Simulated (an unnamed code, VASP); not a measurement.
## One calculation of CuS, two programs

Contents of INCAR:

```
PREC     = Accurate       # precision mode
ENCUT    = 520            # plane-wave cutoff, eV
EDIFF    = 1E-6           # SCF threshold, eV
ISMEAR   = -1             # smearing method
SIGMA    = 0.1            # smearing width, eV
LREAL    = False          # projectors in reciprocal space
LASPH    = True           # aspherical terms in the spheres
NELM     = 60             # most SCF steps
ALGO     = Normal         # electronic algorithm
ISIF     = 2              # what is computed and relaxed
LWAVE    = False          # write WAVECAR
LCHARG   = True           # write CHGCAR
GGA      = PS             # functional
LELF     = True           # ELF
LVHAR    = True         
NBANDS   = 16             # bands
```

The input KPOINTS:

```
regular mesh
0
Gamma
  9 9 9
```

POSCAR

```
CuS
1.0
    0.0000000000      2.5800301100      2.5800301100
    2.5800301100      0.0000000000      2.5800301100
    2.5800301100      2.5800301100      0.0000000000
Cu S
1 1
Direct
    0.2500000000      0.2500000000      0.2500000000
    0.0000000000      0.0000000000      0.0000000000
```

Input for the unnamed code:

```yaml
crystal:
  lattice:
    - [0.0, 2.58003011, 2.58003011]
    - [2.58003011, 0.0, 2.58003011]
    - [2.58003011, 2.58003011, 0.0]
  atoms:
    - { symbol: Cu, position: [0.25, 0.25, 0.25] }
    - { symbol: S, position: [0.0, 0.0, 0.0] }
kpoints:
  mp_grid:
    grid: [9, 9, 9]
hamiltonian:
  xc: pbesol
  pseudopotentials:
    kind: paw
scf:
  occupations:
    method: fermi_dirac
    width: 0.1
output:
  forces: true
  stress: true
  eigenvalues: true
```

Alike in both runs: task single point; functional PBEsol; k mesh 9 × 9 × 9; occupations fermi-dirac, width 0.1 eV; no spin polarisation.

```csv
,VASP,unnamed code
version,VASP 6.6.1,unnamed code
potentials or method,"VASP PAW PBE potentials, release 64 (Cu, S)","plane waves, PAW"
plane-wave cutoff (eV),520,420
valence electrons in the cell,17,25
```

|  | VASP | unnamed code | unnamed code less VASP |
| --- | --- | --- | --- |
| gap on the k mesh at the Fermi level (eV) | none | none | - |
| pressure (GPa) | -1.6 | -1.8 | -0.25 |

VASP's potentials were made for PBE, not for PBEsol. A gap of «none» marks a metal or a gap that the smearing closes. VASP's potentials hold 17 valence electrons a cell and the unnamed code's 25, so a difference there can come from the potentials and not from the codes.
